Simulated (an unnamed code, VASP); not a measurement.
**HfS2 in two plane-wave programs**

One calculation is typed for both programs; each brings its own data sets. How far apart do they land? The cell is taken from a series of runs on this material, whose earlier steps may have relaxed, scaled, displaced or heated it; both programs get it as it stands. Other levels of theory on this material are compared in a session of their own.

Main program and level: unnamed code; plane waves, with VASP 6.6.1 beside it; PBE with D3(BJ).

**1. Set-up**

The structure is trigonal, space group P-3m1 (No. 164). The conventional cell has a = 3.606 Å, b = 3.606 Å, c = 5.770 Å, α = 90.00°, β = 90.00°, γ = 120.00°. Nearest to Hf lie 6 S at 2.54 Å. S has 3 Hf at 2.54 Å nearest. Farther neighbours and most contacts between anions are not listed.

**2. VASP: relaxation of cell and atoms, PBE with D3(BJ)**

The relaxed volume is the usual yardstick between codes: in a stiff, nearly cubic crystal its relative difference is about their pressure difference at one cell divided by the bulk modulus.

Lines of VASP's logs that name or quote its potential files are left out.

File INCAR:

```
SYSTEM = HfS2
PREC = Accurate
ENCUT = 500
EDIFF = 1E-07
NELM = 120
ISMEAR = 0
SIGMA = 0.01
LREAL = .FALSE.
ALGO = Normal
GGA = PE
IVDW = 12
NBANDS = 17
LASPH = .TRUE.
LORBIT = 11
LWAVE = .FALSE.
LCHARG = .FALSE.
ISIF = 3
IBRION = 2
NSW = 80
EDIFFG = -0.005
GGA_COMPAT = .FALSE.
NELMIN = 4
EFERMI = MIDGAP
KPAR = 2
```

File POSCAR:

```
HfS2
1.0
    3.6063950000      0.0000000000      0.0000000000
   -1.8031970000      3.1232300000      0.0000000000
    0.0000000000      0.0000000000      5.7701890000
Hf S
1 2
Direct
    0.0000000000      0.0000000000      0.0000000000
    0.6666666667      0.3333333333      0.7476570524
    0.3333333333      0.6666666667      0.2523429476
```

File KPOINTS:

```
Automatic mesh
0
Gamma
9 9 4
0 0 0
```

The projector-augmented-wave data sets are Hf_pv and S (PBE family, release 64).

Started as:

```sh
$ mpirun -np 2 vasp_std
```

Numbers of over 12 decimals in the logs are rounded to 6 here.

What it wrote:

```text
[banner, memory and clock lines left out]
running    2 mpi-ranks, on    1 nodes
 distrk:  each k-point on    1 cores,    2 groups
 distr:  one band on    1 cores,    1 groups

 POSCAR found type information on POSCAR HfS
 POSCAR found :  2 types and       3 ions
 LDA part: xc-table for (Slater+PW92), standard interpolation
 POSCAR, INCAR and KPOINTS ok, starting setup
 FFT: planning ... GRIDC
 FFT: planning ... GRID_SOFT
 FFT: planning ... GRID
 WAVECAR not read
 entering main loop
       N       E                     dE             d eps       ncg     rms          rms(c)
DAV:   1     0.898262392608E+02    0.89826E+02   -0.10807E+04  1470   0.112E+03
DAV:   2    -0.194497275367E+02   -0.10928E+03   -0.10639E+03  1937   0.236E+02
DAV:   3    -0.245732215803E+02   -0.51235E+01   -0.51083E+01  1977   0.456E+01
DAV:   4    -0.246337128894E+02   -0.60491E-01   -0.60460E-01  2042   0.572E+00
DAV:   5    -0.246349078799E+02   -0.11950E-02   -0.11949E-02  2035   0.748E-01    0.499E+01
DAV:   6    -0.229628354839E+02    0.16721E+01   -0.46599E+00  1673   0.105E+01    0.371E+01
DAV:   7    -0.229208656742E+02    0.41970E-01   -0.16252E+00  1992   0.743E+00    0.342E+00
DAV:   8    -0.228680079118E+02    0.52858E-01   -0.23730E-01  1728   0.284E+00    0.181E+00
DAV:   9    -0.228643802239E+02    0.36277E-02   -0.28974E-02  1895   0.999E-01    0.664E-01
DAV:  10    -0.228645268123E+02   -0.14659E-03   -0.30639E-03  1854   0.301E-01    0.341E-01
DAV:  11    -0.228645913465E+02   -0.64534E-04   -0.16014E-04  1943   0.860E-02    0.215E-01
DAV:  12    -0.228645810211E+02    0.10325E-04   -0.43054E-05  1813   0.354E-02    0.289E-02
DAV:  13    -0.228645827314E+02   -0.17103E-05   -0.54525E-06  1966   0.138E-02    0.315E-03
DAV:  14    -0.228645829208E+02   -0.18940E-06   -0.50291E-07  1860   0.416E-03    0.413E-03
DAV:  15    -0.228645829572E+02   -0.36486E-07   -0.34747E-08  1133   0.106E-03
   1 F= -.23886163E+02 E0= -.23886163E+02  d E =-.238862E+02
[...]
2 F= -.23885523E+02 E0= -.23885523E+02  d E =0.639361E-03
[...]
3 F= -.23886877E+02 E0= -.23886877E+02  d E =-.714643E-03
[...]
4 F= -.23886877E+02 E0= -.23886877E+02  d E =-.714436E-03
[...]
5 F= -.23886889E+02 E0= -.23886889E+02  d E =-.119618E-04
[...]
6 F= -.23886893E+02 E0= -.23886893E+02  d E =-.161940E-04
 curvature:  -0.97 expect dE=-0.401E-05 dE for cont linesearch -0.444E-07
 ZBRENT: interpolating
 opt :   1.8651  next Energy=   -23.886893 (dE=-0.162E-04)
 bond charge predicted
       N       E                     dE             d eps       ncg     rms          rms(c)
DAV:   1    -0.228593180953E+02   -0.29949E-04   -0.81952E-06  1540   0.184E-02    0.409E-03
DAV:   2    -0.228593180752E+02    0.20040E-07   -0.51459E-07  1875   0.411E-03    0.192E-03
DAV:   3    -0.228593180596E+02    0.15584E-07   -0.29285E-08   764   0.113E-03    0.126E-03
DAV:   4    -0.228593180400E+02    0.19633E-07   -0.20510E-08   750   0.103E-03
   7 F= -.23886894E+02 E0= -.23886894E+02  d E =-.165611E-04
 curvature:  -0.89 expect dE=-0.335E-05 dE for cont linesearch -0.382E-07
 trial: gam= 0.23791 g(F)=  0.250E-06 g(S)=  0.351E-05 ort =-0.887E-06 (trialstep = 0.108E+01)
 search vector abs. value=  0.438E-05
 reached required accuracy - stopping structural energy minimisation
```

Parts of OUTCAR (step 2):

```text
ion  position               nearest neighbor table
   1  0.000  0.000  0.000-   2 2.54   3 2.54   2 2.54   3 2.54   2 2.54   3 2.54
   2  0.667  0.333  0.748-   1 2.54   1 2.54   1 2.54
   3  0.333  0.667  0.252-   1 2.54   1 2.54   1 2.54

  LATTYP: Found a hexagonal cell.
 ALAT       =     3.6063950000
 C/A-ratio  =     1.5999880767

 Subroutine GETGRP returns: Found 12 space group operations
 (whereof 12 operations were pure point group operations)

The static configuration has the point symmetry D_3d.

 Found     43 irreducible k-points:

   k-points           NKPTS =     43   k-points in BZ     NKDIM =     43   number of bands    NBANDS=     17

   dimension x,y,z NGX =    28 NGY =   28 NGZ =   42
   dimension x,y,z NGXF=    56 NGYF=   56 NGZF=   84

   ENCUT  =  500.0 eV  36.75 Ry    6.06 a.u.   6.58  6.58 10.52*2*pi/ulx,y,z

   NELECT =      22.0000    total number of electrons

 k-points in reciprocal lattice and weights: Automatic mesh
   0.00000000  0.00000000  0.00000000       0.003
   0.11111111  0.00000000  0.00000000       0.019
   0.22222222 -0.00000000  0.00000000       0.019
   0.33333333  0.00000000  0.00000000       0.019
   0.44444444 -0.00000000  0.00000000       0.019
   0.11111111  0.11111111  0.00000000       0.019
   0.22222222  0.11111111  0.00000000       0.037
   0.33333333  0.11111111  0.00000000       0.037
   0.44444444  0.11111111  0.00000000       0.019
[...]
0.33333333  0.22222222  0.50000000       0.037
   0.33333333  0.33333333  0.50000000       0.006

 Edisp (eV)   -1.02761

 average (electrostatic) potential at core
       1 -38.8429       2 -86.8913       3 -86.8913

 E-fermi :   4.2031

 k-point     1 :       0.0000    0.0000    0.0000
  band No.  band energies     occupation
    ...
      7       0.8708      2.00000
      8       0.8708      2.00000
      9       3.5884      2.00000
     10       3.5884      2.00000
     11       3.7507      2.00000
     12       5.6363      0.00000
     13       5.6363      0.00000
     14       6.1827      0.00000
     15       8.9697      0.00000
     16       8.9697      0.00000
    ...

 k-point     2 :       0.1111    0.0000    0.0000
  band No.  band energies     occupation
    ...
      7       0.7077      2.00000
      8       0.9457      2.00000
      9       2.7055      2.00000
     10       3.2414      2.00000
     11       3.7163      2.00000
     12       5.6216      0.00000
     13       6.0440      0.00000
     14       6.4089      0.00000
     15       8.6446      0.00000
     16       8.9736      0.00000
    ...

 k-point     3 :       0.2222   -0.0000    0.0000
  band No.  band energies     occupation
    ...
      7       0.4459      2.00000
      8       1.1064      2.00000
      9       1.2271      2.00000
     10       2.7001      2.00000
     11       3.2993      2.00000
     12       5.3019      0.00000
     13       6.7161      0.00000
     14       6.9312      0.00000
     15       9.0379      0.00000
     16       9.1953      0.00000
    ...

 Edisp (eV)   -1.02758

  Total       0.00020     0.00020    -0.01478     0.00000    -0.00000     0.00000
  in kB       0.00494     0.00494    -0.36637     0.00000    -0.00000     0.00000
  external pressure =       -0.12 kB  Pullay stress =        0.00 kB

  energy-cutoff  :      500.00
  volume of cell :       64.64
      direct lattice vectors                 reciprocal lattice vectors
     3.598609459 -0.000000001  0.000000000     0.277885114  0.160436985  0.000000000
    -1.799304232  3.116487522  0.000000000     0.000000000  0.320874059 -0.000000000
    -0.000000000  0.000000000  5.763553806    -0.000000000 -0.000000000  0.173504063

 POSITION                                       TOTAL-FORCE (eV/Angst)
 -----------------------------------------------------------------------------------
      0.00000      0.00000      0.00000         0.000000     -0.000000      0.000000
      1.79930      1.03883      4.30954         0.000000     -0.000000     -0.001610
      0.00000      2.07766      1.45401        -0.000000      0.000000      0.001610
 -----------------------------------------------------------------------------------
    total drift:                               -0.000000     -0.000000      0.000000

  FREE ENERGIE OF THE ION-ELECTRON SYSTEM (eV)
  ---------------------------------------------------
  free  energy   TOTEN  =       -23.8868937998 eV

  energy  without entropy=      -23.8868937998  energy(sigma->0) =      -23.88689380

 reached required accuracy - stopping structural energy minimisation

 total charge
# of ion       s       p       d       tot
------------------------------------------
    1        0.313   6.538   1.457   8.307
    2        1.343   2.432   0.000   3.775
    3        1.343   2.432   0.000   3.775
--------------------------------------------------
tot          2.999  11.402   1.457  15.858

[... 3 further parts left out ...]
```

CONTCAR:

```
HfS2
   1.00000000000000
     3.5986094590315449   -0.0000000012450266    0.0000000000000000
    -1.7993042316734049    3.1164875223300341    0.0000000000000000
    -0.0000000000000000    0.0000000000000000    5.7635538055715703
  Hf              S
     1     2
Direct
     0.0000000000000000    0.0000000000000000    0.0000000000000000
     0.6666666667000030    0.3333333332999970    0.7477233757539571
     0.3333333332999970    0.6666666667000030    0.2522766242460429
```

The run keeps the 12 symmetry operations of its start, so it cannot find a distortion of lower symmetry.

**3. The unnamed code: relaxation of cell and atoms, PBE with D3(BJ)**

The unnamed code runs on its default PAW (the set named soft_2) files.

The same cell, functional and mesh now go to the unnamed code, which takes its cutoff from its data sets.

File input.yaml:

```yaml
crystal:
  lattice:
    - [3.6063948174, 0.0, 0.0]
    - [-1.8031974087, 3.1232295279, 0.0]
    - [0.0, 0.0, 5.7701888487]
  atoms:
    - { symbol: Hf, position: [0.0, 0.0, 0.0] }
    - { symbol: S, position: [0.6666666667, 0.3333333333, 0.7476570712] }
    - { symbol: S, position: [0.3333333333, 0.6666666667, 0.2523429288] }
kpoints:
  mp_grid: { grid: [9, 9, 4] }
hamiltonian:
  xc: pbe
  dispersion: d3bj
scf:
  occupations: { method: fixed }
output:
  forces: true
  stress: true
  eigenvalues: true
  write_density: true
  write_potential: true
  elf: true
  volumetric_format: npy
relax:
  adjacent_minimum: "off"
  f_tol: 0.001
  max_steps: 60
  cell: { stress_tol: 0.01 }
```

Started as:

```sh
$ dft run input.yaml --threads 8 --pin off --max-ram 14336MiB --backend cpu --events-out ev --progress --plain --runs-dir out
```

What it wrote:

```text
Engine: dft, x86_64-unknown-linux-gnu
Pseudopotentials: kind: paw
Pseudopotential: Hf, paw, valence charge 26, recommended cutoff 420 eV (normal), Hf.paw
Pseudopotential: S, paw, valence charge 6, recommended cutoff 420 eV (normal), S.paw
Functional definition: PBE
  parameter kappa = 0.804
  parameter beta = 0.066725
  exchange = pbe_x(kappa = kappa, mu = beta*pi^2/3)
  correlation = pbe_c(beta = beta)
Crystal: 3 atoms, lattice volume = 64.993 Å³
Basis set: ecut = 420 eV, 1243 PW (Γ), exchange–correlation on 50×50×80 points (8 copies of the dense FFT grid, shifted against one another)
Bands: 23, of which v1, the nominal top of the filled ones, is band 19 counted from 1 (18 counted from 0)
Symmetry: 12 space group operations
Space group: P-3m1 (ITA 164), of the structure as read, at distance tolerance 4.0e-5 Å
k-points: 43 of 324
Non-local potential: Hf, projectors of the file, l = 0: 3, l = 1: 2, l = 2: 2, l = 3: 3
Non-local potential: S, projectors of the file, l = 0: 2, l = 1: 2, l = 2: 2
PAW form: soft (Blöchl's): semilocal exchange-correlation on the pseudo side does not see the compensation charge
PAW one-centre angular grid: Hf, 590 points (default); XC on 64 Gauss nodes
PAW one-centre angular grid: S, 110 points (default); XC on 64 Gauss nodes
Initial density: superposition of atomic densities (neutral atoms: chi_scale 0, normalization atom), corrected by the library's trained network
Initial wavefunctions: pseudopotential atomic-orbital guess
Functional: x = pbe(κ = 0.804, μ = 0.219515), c = pbe(β = 0.066725)
SCF iter   1: F=—  HF=-17531.163325 eV  |F-HF|=—  |Δ(HF+E_count)|=         —  Δρ=1.40e-3  dr2=5.46e-4  ethr=1.77e-3  ⟨swp⟩=4.9  Hψ=3724  notcnv=0  defer=80
preconditioner: auto → Resta (q_TF=auto, 2.495 Å⁻¹)  ε∞=5.6  [insulator: Δε(μ)=0.888 eV  Ē_g=11.755 eV  n_scr=22 (ndim 8)  ℏωp=25.2 eV  f_vac=0.047  ε∞_Penn≈5.6]
SCF iter   2: F=—  HF=-17531.162996 eV  |F-HF|=—  |Δ(HF+E_count)|=   3.29e-4  Δρ=8.45e-4  dr2=2.27e-4  ethr=1.44e-6  ⟨swp⟩=2.7  Hψ=2319  notcnv=0  defer=83
SCF iter   3: F=—  HF=-17531.163326 eV  |F-HF|=—  |Δ(HF+E_count)|=   3.30e-4  Δρ=1.89e-4  dr2=7.34e-5  ethr=5.97e-7  ⟨swp⟩=2.0  Hψ=1563  notcnv=0  defer=82
SCF iter   4: F=—  HF=-17531.163412 eV  |F-HF|=—  |Δ(HF+E_count)|=   8.67e-5  Δρ=8.64e-5  dr2=1.43e-5  ethr=1.93e-7  ⟨swp⟩=2.3  Hψ=1233  notcnv=0
SCF iter   5: F=—  HF=-17531.163416 eV  |F-HF|=—  |Δ(HF+E_count)|=   3.60e-6  Δρ=4.09e-5  dr2=1.72e-6  ethr=3.77e-8  ⟨swp⟩=2.5  Hψ=1510  notcnv=0
SCF iter   6: F=—  HF=-17531.163416 eV  |F-HF|=—  |Δ(HF+E_count)|=   1.92e-7  Δρ=1.68e-5  dr2=2.03e-7  ethr=4.53e-9  ⟨swp⟩=2.0  Hψ=1778  notcnv=0
SCF iter   7: F=-17531.163416 eV  HF=-17531.163416 eV  |F-HF|=4.27e-8  |Δ(HF+E_count)|=   2.50e-7  Δρ=7.62e-6  dr2=5.24e-8  ethr=2.63e-10  ⟨swp⟩=10.1  Hψ=7361  notcnv=0
SCF 1 converged in 7 iterations: F = -17531.163416 eV  dr2 = 5.24e-8
  greatest PAW one-centre occupation: 0.999 electrons in one spin orbital (limit 2), on the Hf atom at site 0 (counted from 0), in its partial waves of l = 0
relax step   1: F+E_penalty+E_count = -17531.16341597 eV  Δ(F+E_penalty+E_count) = +0.000e0 eV  max|allowed force component| = 7.402e-4 eV/Å  Δτ_max = 0.0000 Å  P = -0.014 GPa  Ω = 64.993 Å³  (7 SCF iters, dr2 threshold 1.00e-7 eV, accepted)
[...]
relax step   2: F+E_penalty+E_count = -17531.16342496 eV  Δ(F+E_penalty+E_count) = -8.996e-6 eV  max|allowed force component| = 3.909e-3 eV/Å  Δτ_max = 0.0014 Å  P = +0.000 GPa  Ω = 64.931 Å³  energy of the carried Pulay correction = +9.151e-6 eV  (6 SCF iters, dr2 threshold 7.23e-10 eV, rejected (line search))
[...]
relax step   3: F+E_penalty+E_count = -17531.16342209 eV  Δ(F+E_penalty+E_count) = -6.124e-6 eV  max|allowed force component| = 9.242e-4 eV/Å  Δτ_max = 0.0004 Å  P = +0.002 GPa  Ω = 64.966 Å³  energy of the carried Pulay correction = +4.041e-6 eV  (8 SCF iters, accepted)
[...]
relax step   4: F+E_penalty+E_count = -17531.16341733 eV  Δ(F+E_penalty+E_count) = +4.759e-6 eV  max|allowed force component| = 9.262e-4 eV/Å  Δτ_max = 0.0000 Å  P = +0.002 GPa  Ω = 64.966 Å³  stress off target by 3.93e-3 GPa  SCF on the basis re-selected at this cell (its energy is not comparable with the rows above)  (7 SCF iters)
basis re-selected at this cell: Δ(F+E_penalty+E_count) = +4.759e-6 eV, ΔP = -0.000 GPa vs the last step (what re-selecting the basis moved, of the pressure what is left beyond the Pulay correction that the steps carried, after the strain that the cell walked since its last selection, with what the two solves' SCF thresholds leave and, on support functions, any second-order correction that the steps lacked; it is no m [...]
SCF converged after 7 iterations
Free energy (F): -17531.163417 eV
Harris-Foulkes:  -17531.163417 eV  (|F-HF|=3.64e-12)
Internal energy: -17531.163417 eV  (E = F + TS)
E sigma→0 (E₀):  -17531.163417 eV
Fermi energy:    9.660968 eV
--- Per-component energies (eV) ---
  E_band       = -190.624566
  E_kinetic    = 635.150700
  E_local      = -8014.234384  (includes V_loc(G=0)·N_el)
  E_nonlocal   = -1186.764712
  E_hartree    = 3700.766335
  E_xc         = -494.424196
  E_vxc        = -441.242942  (∫ρ·V_xc dr)
  E_paw        = -8127.522897  (= ΣΔE_a)
  E_vpaw       = 1414.934164  (= ΣTr[D̂ρ^β])
  E_aug_tail   = 0.000002  (compensation charges beyond the density's cutoff)
  E_ewald      = -4043.111931
  E_disp       = -1.022335  (pairwise vdW)
  E_smearing   = -0.000000  (= −TS)
  E_closure    = 0.000000  (closes the sum)
  Σ components = -17531.163417   (vs F -17531.163417, Δ=0.00e0)
--- Forces (eV/Å), atoms counted from 1 ---
  atom   1  Hf     0.00000000     0.00000000     0.00000000
  atom   2  S     -0.00000000     0.00000000    -0.00092622
  atom   3  S      0.00000000     0.00000000     0.00092622
  max |Σ_I F_I| component: 3.25e-19 eV/Å
--- Stress (GPa, compression-positive) ---
        0.003932      -0.000000      -0.000000
       -0.000000       0.003932       0.000000
       -0.000000       0.000000      -0.003096
  P = ⅓ Tr σ = 0.0016 GPa (0.016 kbar)
--- Band table (eV; the first three rows and the last of 43) ---
  k-point 0: bands = [... 15 lower, 6.7532, 9.4842, 9.4842, 9.6610, 11.5120, 11.5120, 12.0657, 14.8203]
  k-point 1: bands = [... 15 lower, 6.7802, 8.6795, 9.3932, 9.3932, 11.4840, 11.4840, 12.2857, 15.0773]
  k-point 2: bands = [... 15 lower, 6.8084, 7.5594, 9.3046, 9.3046, 11.4555, 11.4555, 12.3714, 15.3656]
  k-point 42: bands = [... 15 lower, 5.8116, 7.1941, 7.6985, 7.6985, 12.3663, 12.8133, 12.8133, 15.8878]
--- Relaxed structure (3 steps of the walk, 2 accepted, 1 SCFs on fresh bases) ---
  F+E_penalty+E_count = -17531.16341733 eV   max|allowed force component| = 9.262e-4 eV/Å   (the final SCF, on the basis selected at the relaxed cell)
  cell:  # Å, volume = 64.9657 Å³
    - [3.606105, 0.0, 0]
    - [-1.803052, 3.122978, 0]
    - [-1.4587294578972766e-19, 0, 5.768682]
  atoms:
    - { symbol: Hf, position: [0, 0, 0] }
    - { symbol: S, position: [0.666667, 0.333333, 0.747581] }
    - { symbol: S, position: [0.333333, 0.666667, 0.252419] }
```

Elapsed: 2.7 s, on 8 threads of Intel Xeon Platinum 8488C (Sapphire Rapids), shared host; peak memory 0.54 GiB.

**4. Differences**

Known differences besides the potentials themselves: fixed occupations in the unnamed code, narrow Gaussian smearing in VASP; the data sets hold 38 valence electrons in the unnamed code (on its default PAW (the set named soft_2) files) and 22 in VASP; the cutoff is 420 eV in the unnamed code and 500 eV in VASP; the unnamed code adds a Pulay correction to the stress that steers its cell, VASP none. Total energies have different zeros and are not compared.

Both answers:

```csv
quantity,unnamed code,VASP,difference
volume (Å³),64.97,64.64,+0.51 %
"edge a after relaxation, in the typed setting (Å)",3.606,3.599,+0.21 %
"edge c after relaxation, in the typed setting (Å)",5.769,5.764,+0.09 %
```

**5. What came out**

- difference in volume (relaxation of cell and atoms, PBE with D3(BJ)): 0.51 %

What this shows: The difference in volume is 0.51 % (relaxation of cell and atoms, PBE with D3(BJ)), within the 1.2 % picked in this series as the mark of a large difference, as far as the stopping tolerances let one tell. The data sets hold unlike numbers of valence electrons (38 in the unnamed code and 22 in VASP), so part of the differences may come from the potentials. 7 further pairs of this series are not shown here. Such differences can come from data sets, numerical settings and the points named under the comparisons, not from the functional's error against experiment.

[Lines on the potential files, build, host, timing and source positions are cut from VASP's logs without a mark.]

[Logs are printed without paths, hosts, clocks, repeated set-up lines and the standing remarks that a program may print on its own settings, such as how far it seeks lower states.]

[Hosts, paths, dates, database ids (printed as entryN), source tags and the programs' standing remarks are cut or masked in the printed files.]

[VASP runs that did not converge can be left out without a line of their own.]
